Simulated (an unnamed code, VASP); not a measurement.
**Te: VASP beside the unnamed code**

Aim: how closely do two programs agree when they are given the same cell, functional and k mesh? The cell is taken from a series of runs on this material, whose earlier steps may have relaxed, scaled, displaced or heated it; both programs get it as it stands.

Calculated with the unnamed code; plane waves, with VASP 6.6.1 beside it; PBE.

## (1) Starting point

Symmetry: P3_121, No. 152, trigonal system. The conventional cell has a = 4.323 Å, b = 4.323 Å, c = 5.975 Å, α = 90.00°, β = 90.00°, γ = 120.00°. Nearest to Te lie 2 Te at 2.91 Å.

## (2) the unnamed code: single point, PBE

The unnamed code runs on its PAW soft_1 files.

A single point takes one fixed geometry, so differences don't come from the geometry; what else differs is listed under the comparison.

Input file input.yaml:

```yaml
crystal:
  lattice:
    - [4.3231608869, 0.0, 0.0]
    - [-2.1615804435, 3.7439671527, 0.0]
    - [0.0, 0.0, 5.9745209074]
  atoms:
    - { symbol: Te, position: [0.2830569087, 0.0, 0.3333333333] }
    - { symbol: Te, position: [0.0, 0.2830569087, 0.6666666667] }
    - { symbol: Te, position: [0.7169430913, 0.7169430913, 0.0] }
kpoints:
  mp_grid: { grid: [6, 6, 4] }
  band_path:
    path:
      - [[0.0, 0.0, 0.0], [0.5, 0.0, 0.0], [0.33333333, 0.33333333, 0.0], [0.0, 0.0, 0.0], [0.0, 0.0, 0.5], [0.5, 0.0, 0.5], [0.33333333, 0.33333333, 0.5], [0.0, 0.0, 0.5]]
      - [[0.5, 0.0, 0.5], [0.5, 0.0, 0.0]]
      - [[0.33333333, 0.33333333, 0.5], [0.33333333, 0.33333333, 0.0]]
    npoints: 10
hamiltonian:
  xc: pbe
  pseudopotentials: { kind: paw, paw: { folder: soft_1 } }
scf:
  occupations: { method: fermi_dirac, width: 0.02 }
  n_extra_bands: 5
output:
  eigenvalues: true
  forces: true
  stress: true
  write_density: true
  write_potential: true
  elf: true
  volumetric_format: npy
```

Run with:

```console
> dft run input.yaml --threads 3 --pin off --max-ram 92160MiB --backend cuda --events-out ev --progress --plain --runs-dir out --devices 1 --max-vram 13GiB
```

Numbers of over 12 decimals in the logs are rounded to 6 here.

Log:

```text
scf.n_extra_bands = 5 over 24 filled bands (N_el = 48.0): the run solves 29 bands
GPUs: using 1 of 1 available (devices: 1).
Engine: dft, x86_64-unknown-linux-gnu
Pseudopotentials: kind: paw
Pseudopotential: Te, paw, valence charge 16, recommended cutoff 420 eV (normal), soft_1/Te.paw
Functional definition: PBE
  parameter kappa = 0.804
  parameter beta = 0.066725
  exchange = pbe_x(kappa = kappa, mu = beta*pi^2/3)
  correlation = pbe_c(beta = beta)
device memory: the entry about to start is reckoned to put 1.3 GiB on a device that reports 45.7 GiB free (of which the cap on the GPU budget leaves the run 13.0 GiB)
GPU FFT provider: cuFFT
GPU libraries: cuBLAS 13.8.2, cuFFT 12.4.0, cuSOLVER 12.3.4
Crystal: 3 atoms, lattice volume = 96.702 Å³
Basis set: ecut = 420 eV, 1909 PW (Γ), exchange–correlation on 60×60×80 points (8 copies of the dense FFT grid, shifted against one another)
Bands: 29, of which v1, the nominal top of the filled ones, is band 24 counted from 1 (23 counted from 0)
Symmetry: 6 space group operations
Space group: P3121 (ITA 152), of the structure as read, at distance tolerance 4.6e-5 Å
k-points: 24 of 144 (time reversal used)
Non-local potential: Te, projectors of the file, l = 0: 2, l = 1: 2, l = 2: 2, l = 3: 1
PAW form: soft (Blöchl's): semilocal exchange-correlation on the pseudo side does not see the compensation charge
PAW one-centre angular grid: Te, 590 points (default); XC on 64 Gauss nodes
Initial density: superposition of atomic densities (chi_scale 0.1, normalization cell)
Initial wavefunctions: pseudopotential atomic-orbital guess
GPU buffer pool allocated for 36000 grid points (all kernels)
GPU transforms: local potential and band sums: pruned to the plane-wave sphere, on 30×30×40
Functional: x = pbe(κ = 0.804, μ = 0.219515), c = pbe(β = 0.066725)
SCF iter   1: F=—  HF=-20940.105242 eV  |F-HF|=—  |Δ(HF+E_count)|=         —  Δρ=1.44e-2  dr2=1.46e-1  ethr=3.10e-3  ⟨swp⟩=10.1  Hψ=3820  notcnv=0
preconditioner: auto → Resta (q_TF=auto, 2.428 Å⁻¹)  ε∞=4.4  [insulator: Δε(μ)=0.080 eV  Ē_g=8.701 eV  σ=0.020 eV  W_gap=0.75  n_scr=22 (ndim 8)  ℏωp=16.0 eV  f_vac=0.004  D(μ)=0.41/eV (n_scr^D=0)  ε∞_Penn≈4.4]
SCF iter   2: F=—  HF=-20940.098581 eV  |F-HF|=—  |Δ(HF+E_count)|=   6.66e-3  Δρ=8.52e-3  dr2=5.04e-2  ethr=3.03e-4  ⟨swp⟩=2.2  Hψ=1013  notcnv=0
SCF iter   3: F=—  HF=-20940.098716 eV  |F-HF|=—  |Δ(HF+E_count)|=   1.35e-4  Δρ=7.86e-4  dr2=5.62e-4  ethr=1.05e-4  ⟨swp⟩=3.7  Hψ=1120  notcnv=0
SCF iter   4: F=—  HF=-20940.099063 eV  |F-HF|=—  |Δ(HF+E_count)|=   3.47e-4  Δρ=2.81e-4  dr2=8.25e-5  ethr=1.17e-6  ⟨swp⟩=2.0  Hψ=1320  notcnv=0
SCF iter   5: F=—  HF=-20940.099125 eV  |F-HF|=—  |Δ(HF+E_count)|=   6.21e-5  Δρ=9.59e-5  dr2=1.40e-5  ethr=1.72e-7  ⟨swp⟩=3.0  Hψ=1289  notcnv=0
SCF iter   6: F=—  HF=-20940.099140 eV  |F-HF|=—  |Δ(HF+E_count)|=   1.49e-5  Δρ=2.51e-5  dr2=7.53e-7  ethr=2.91e-8  ⟨swp⟩=2.0  Hψ=913  notcnv=0
SCF iter   7: F=-20940.099141 eV  HF=-20940.099141 eV  |F-HF|=2.97e-8  |Δ(HF+E_count)|=   1.31e-6  Δρ=3.60e-6  dr2=1.18e-8  ethr=2.08e-10  ⟨swp⟩=13.0  Hψ=5989  notcnv=0
SCF 1 converged in 7 iterations: F = -20940.099141 eV  dr2 = 1.18e-8
  greatest PAW one-centre occupation: 0.998 electrons in one spin orbital (limit 2), on the Te atom at site 1 (counted from 0), in its partial waves of l = 2
device memory: the entry about to start is reckoned to put 3.0 GiB on a device that reports 45.3 GiB free (of which the cap on the GPU budget leaves the run 13.0 GiB)
NSCF: frozen V_eff on 93 k-points, pencils in batches of 32, up to order 128
SCF converged after 7 iterations
Free energy (F): -20940.099141 eV
Harris-Foulkes:  -20940.099141 eV  (|F-HF|=2.97e-8)
Internal energy: -20940.098197 eV  (E = F + TS)
E sigma→0 (E₀):  -20940.098669 eV
Entropy (-TS):   -0.000944 eV (-0.315 meV/atom)
Fermi energy:    9.604795 eV
--- Per-component energies (eV) ---
  E_band       = -764.891567
  E_kinetic    = 515.701384
  E_local      = -4739.430243  (includes V_loc(G=0)·N_el)
  E_nonlocal   = 193.778394
  E_hartree    = 2373.865275
  E_xc         = -368.363959
  E_vxc        = -306.717631  (∫ρ·V_xc dr)
  E_paw        = -14006.846565  (= ΣΔE_a)
  E_vpaw       = -1175.952861  (= ΣTr[D̂ρ^β])
  E_aug_tail   = 0.000264  (compensation charges beyond the density's cutoff)
  E_ewald      = -4908.802748
  E_smearing   = -0.000944  (= −TS)
  E_closure    = 0.000000  (closes the sum)
  Σ components = -20940.099141   (vs F -20940.099141, Δ=0.00e0)
--- Forces (eV/Å), atoms counted from 1 ---
  atom   1  Te    -0.00564683    -0.00000000     0.00000000
  atom   2  Te     0.00282341    -0.00489030     0.00000000
  atom   3  Te     0.00282341     0.00489030    -0.00000000
  max |Σ_I F_I| component: 2.78e-17 eV/Å
--- Stress (GPa, compression-positive) ---
        2.368444      -0.000000      -0.000000
       -0.000000       2.368444      -0.000000
       -0.000000      -0.000000       2.373632
  P = ⅓ Tr σ = 2.3702 GPa (23.702 kbar)
--- Band table (eV; the first three rows and the last of 24) ---
  k-point 0: bands = [... 20 lower, 6.9843, 7.8344, 7.8344, 8.4787, 10.5817, 10.5817, 11.2809, 14.4922, ... 1 higher]
  k-point 1: bands = [... 20 lower, 7.1027, 8.0554, 8.3093, 8.5716, 10.1699, 10.2201, 10.7219, 13.6795, ... 1 higher]
  k-point 2: bands = [... 20 lower, 6.9380, 8.3103, 8.7315, 8.7315, 9.8627, 9.9539, 9.9539, 13.3283, ... 1 higher]
  k-point 23: bands = [... 20 lower, 4.2228, 8.6830, 9.5780, 9.5780, 9.6117, 10.5417, 10.5417, 15.6781, ... 1 higher]
```

Elapsed: 7.6 s, on 1 × NVIDIA H100 80GB HBM3 (shared by up to 6 runs) with 3 threads of AMD EPYC 7R13 (Zen 3), shared host; peak memory 0.95 GiB.

In the SCF lines HF is the Harris–Foulkes energy and dr2 the Hartree energy of the density residual, in eV; the loop may stop once dr2 is under the threshold and the program's other checks hold. Hψ counts applications of the Hamiltonian.

## (3) VASP: single point, PBE

The same cell, functional, mesh and smearing now go to VASP, with its own data sets.

Lines of VASP's logs that name or quote its potential files are left out.

Input file INCAR:

```
SYSTEM = Te
PREC = Accurate
ENCUT = 500
EDIFF = 1E-06
NELM = 120
ISMEAR = -1
SIGMA = 0.02
LREAL = .FALSE.
ALGO = Normal
GGA = PE
NBANDS = 15
LORBIT = 11
LWAVE = .FALSE.
LCHARG = .FALSE.
ISIF = 2
LASPH = .TRUE.
GGA_COMPAT = .FALSE.
```

Input file POSCAR:

```
Te
1.0
    4.3231608869      0.0000000000      0.0000000000
   -2.1615804435      3.7439671527      0.0000000000
    0.0000000000      0.0000000000      5.9745209074
Te
3
Direct
    0.2830569087      0.0000000000      0.3333333333
    0.0000000000      0.2830569087      0.6666666667
    0.7169430913      0.7169430913      1.0000000000
```

Input file KPOINTS:

```
Automatic mesh
0
Gamma
6 6 4
0 0 0
```

The projector-augmented-wave data sets are Te (PBE family, release 64).

Run with:

```console
> mpirun -np 1 vasp_std
```

Log:

```text
[banner, memory and clock lines left out]
running    1 mpi-ranks, on    1 nodes
 distrk:  each k-point on    1 cores,    1 groups
 distr:  one band on    1 cores,    1 groups

 POSCAR found type information on POSCAR Te
 POSCAR found :  1 types and       3 ions
 LDA part: xc-table for (Slater+PW92), standard interpolation
 POSCAR, INCAR and KPOINTS ok, starting setup
 FFT: planning ... GRIDC
 FFT: planning ... GRID_SOFT
 FFT: planning ... GRID
 WAVECAR not read
 entering main loop
       N       E                     dE             d eps       ncg     rms          rms(c)
DAV:   1     0.706767137166E+02    0.70677E+02   -0.63801E+03   720   0.932E+02
DAV:   2    -0.484523732908E+01   -0.75522E+02   -0.72408E+02   995   0.137E+02
DAV:   3    -0.929839977324E+01   -0.44532E+01   -0.44289E+01   825   0.378E+01
DAV:   4    -0.937717660893E+01   -0.78777E-01   -0.78757E-01  1079   0.589E+00
DAV:   5    -0.937798927021E+01   -0.81266E-03   -0.81266E-03   917   0.521E-01    0.130E+01
DAV:   6    -0.937029382684E+01    0.76954E-02   -0.12482E-02   909   0.709E-01    0.813E+00
DAV:   7    -0.937102302297E+01   -0.72920E-03   -0.25907E-02   825   0.105E+00    0.242E-01
DAV:   8    -0.937061299359E+01    0.41003E-03   -0.46264E-03   818   0.393E-01    0.133E-01
DAV:   9    -0.937063718867E+01   -0.24195E-04   -0.13260E-04   989   0.803E-02    0.862E-02
DAV:  10    -0.937066323541E+01   -0.26047E-04   -0.39443E-05   847   0.406E-02    0.220E-02
DAV:  11    -0.937066151091E+01    0.17245E-05   -0.67705E-06   944   0.159E-02    0.518E-03
DAV:  12    -0.937066178722E+01   -0.27631E-06   -0.55875E-07   521   0.484E-03
   1 F= -.93706618E+01 E0= -.93701492E+01  d E =-.102521E-02
```

OUTCAR, selected parts (step 3):

```text
ion  position               nearest neighbor table
   1  0.283  0.000  0.333-   3 2.91   2 2.91   3 3.36   3 3.36   2 3.36   2 3.36
   2  0.000  0.283  0.667-   3 2.91   1 2.91   3 3.36   3 3.36   1 3.36   1 3.36
   3  0.717  0.717  0.000-   1 2.91   2 2.91   2 3.36   1 3.36   1 3.36   2 3.36

  LATTYP: Found a hexagonal cell.
 ALAT       =     4.3231608869
 C/A-ratio  =     1.3819797745

 Subroutine GETGRP returns: Found  6 space group operations
 (whereof  2 operations were pure point group operations)

The static configuration has the point symmetry C_2 .
 The point group associated with its full space group is D_3 .

 Found     24 irreducible k-points:

   k-points           NKPTS =     24   k-points in BZ     NKDIM =     24   number of bands    NBANDS=     15

   dimension x,y,z NGX =    32 NGY =   32 NGZ =   48
   dimension x,y,z NGXF=    64 NGYF=   64 NGZF=   96

   ENCUT  =  500.0 eV  36.75 Ry    6.06 a.u.   7.88  7.88 10.89*2*pi/ulx,y,z

   NELECT =      18.0000    total number of electrons

 k-points in reciprocal lattice and weights: Automatic mesh
   0.00000000  0.00000000  0.00000000       0.007
   0.16666667  0.00000000  0.00000000       0.042
   0.33333333  0.00000000  0.00000000       0.042
   0.50000000 -0.00000000  0.00000000       0.021
   0.16666667  0.16666667  0.00000000       0.042
   0.33333333  0.16666667  0.00000000       0.083
   0.33333333  0.33333333  0.00000000       0.014
   0.00000000  0.00000000  0.25000000       0.014
   0.16666667  0.00000000  0.25000000       0.042
[...]
0.33333333  0.16666667  0.50000000       0.083
   0.33333333  0.33333333  0.50000000       0.014

 average (electrostatic) potential at core
       1 -88.4625       2 -88.4625       3 -88.4625

 E-fermi :   6.6425

 k-point     1 :       0.0000    0.0000    0.0000
  band No.  band energies     occupation
    ...
      5       4.0302      2.00000
      6       4.0302      2.00000
      7       4.8732      2.00000
      8       4.8732      2.00000
      9       5.5223      2.00000
     10       7.6168      0.00000
     11       7.6168      0.00000
     12       8.3211      0.00000
     13      11.4946      0.00000
     14      11.4946      0.00000
    ...

 k-point     2 :       0.1667    0.0000    0.0000
  band No.  band energies     occupation
    ...
      5       3.0962      2.00000
      6       3.4717      2.00000
      7       5.5117      2.00000
      8       5.6639      2.00000
      9       5.9699      2.00000
     10       7.3214      0.00000
     11       7.4118      0.00000
     12       7.9840      0.00000
     13      10.7336      0.00000
     14      11.5812      0.00000
    ...

 k-point     3 :       0.3333    0.0000    0.0000
  band No.  band energies     occupation
    ...
      5       2.1863      2.00000
      6       2.8606      2.00000
      7       4.0303      2.00000
      8       5.8538      2.00000
      9       5.8654      2.00000
     10       7.2226      0.00000
     11       7.4333      0.00000
     12       9.3863      0.00000
     13       9.5930      0.00000
     14      12.7682      0.00000
    ...

  Total        1.4056030      1.4056030      1.4375635     -0.0000000      0.0000000     -0.0000000
  in kB       23.2882437     23.2882437     23.8177701     -0.0000000      0.0000000     -0.0000000
  external PRESSURE =      23.4647525 kB  Pullay stress =       0.0000000 kB

  energy-cutoff  :      500.00
  volume of cell :       96.70
      direct lattice vectors                 reciprocal lattice vectors
     4.323160887  0.000000000  0.000000000     0.231312233  0.133548180  0.000000000
    -2.161580444  3.743967153  0.000000000     0.000000000  0.267096360  0.000000000
     0.000000000  0.000000000  5.974520907     0.000000000  0.000000000  0.167377438

 POSITION                                       TOTAL-FORCE (eV/Angst)
 -----------------------------------------------------------------------------------
      1.22370      0.00000      1.99151         0.001473     -0.000000      0.000000
     -0.61185      1.05976      3.98301        -0.000737      0.001276     -0.000000
      1.54973      2.68421      0.00000        -0.000737     -0.001276     -0.000000
 -----------------------------------------------------------------------------------
    total drift:                                0.000000     -0.000000      0.000000

  FREE ENERGIE OF THE ION-ELECTRON SYSTEM (eV)
  ---------------------------------------------------
  free  energy   TOTEN  =        -9.3706617872 eV

  energy  without entropy=       -9.3696365744  energy(sigma->0) =       -9.37014918

 total charge
# of ion       s       p       d       tot
------------------------------------------
    1        1.438   1.806   0.046   3.290
    2        1.438   1.806   0.046   3.290
    3        1.438   1.806   0.046   3.290
--------------------------------------------------
tot          4.313   5.419   0.138   9.871

[... 3 further parts left out ...]
```

The k-mesh is coarse for a metal.

The run ends at a pressure of 2.35 GPa, with forces up to 0.0015 eV/Å.

## (4) Differences

Known differences besides the potentials themselves: the data sets hold 48 valence electrons in the unnamed code (on its PAW soft_1 files) and 18 in VASP; the cutoff is 420 eV in the unnamed code and 500 eV in VASP. Total energies have different zeros and are not compared.

Both answers:

```
      quantity  unnamed  VASP  difference
pressure (GPa)    2.37  2.35       +0.02
```

The largest component of a force difference here is 7 meV/Å. Our record labels this cell a metal in VASP alone; each run is judged by its own test, so with a small gap or wide smearing the label says little about the levels.

## (5) What came out

```yaml
difference_in_pressure_single_point_pbe: 0.024 GPa
```

In words: The difference in pressure is 0.024 GPa (single point, PBE), within the 1 GPa picked in this series as the mark of a large difference. The data sets hold unlike numbers of valence electrons (48 in the unnamed code and 18 in VASP), so part of the differences may come from the potentials. How closely two codes agree says nothing of how well the functional describes the real material.

[Lines on the potential files, build, host, timing and source positions are cut from VASP's logs without a mark.]

[Logs are printed without paths, hosts, clocks, repeated set-up lines and the standing remarks that a program may print on its own settings, such as how far it seeks lower states.]

[Hosts, paths, dates, database ids (printed as entryN), source tags and the programs' standing remarks are cut or masked in the printed files.]

[VASP runs that did not converge can be left out without a line of their own.]
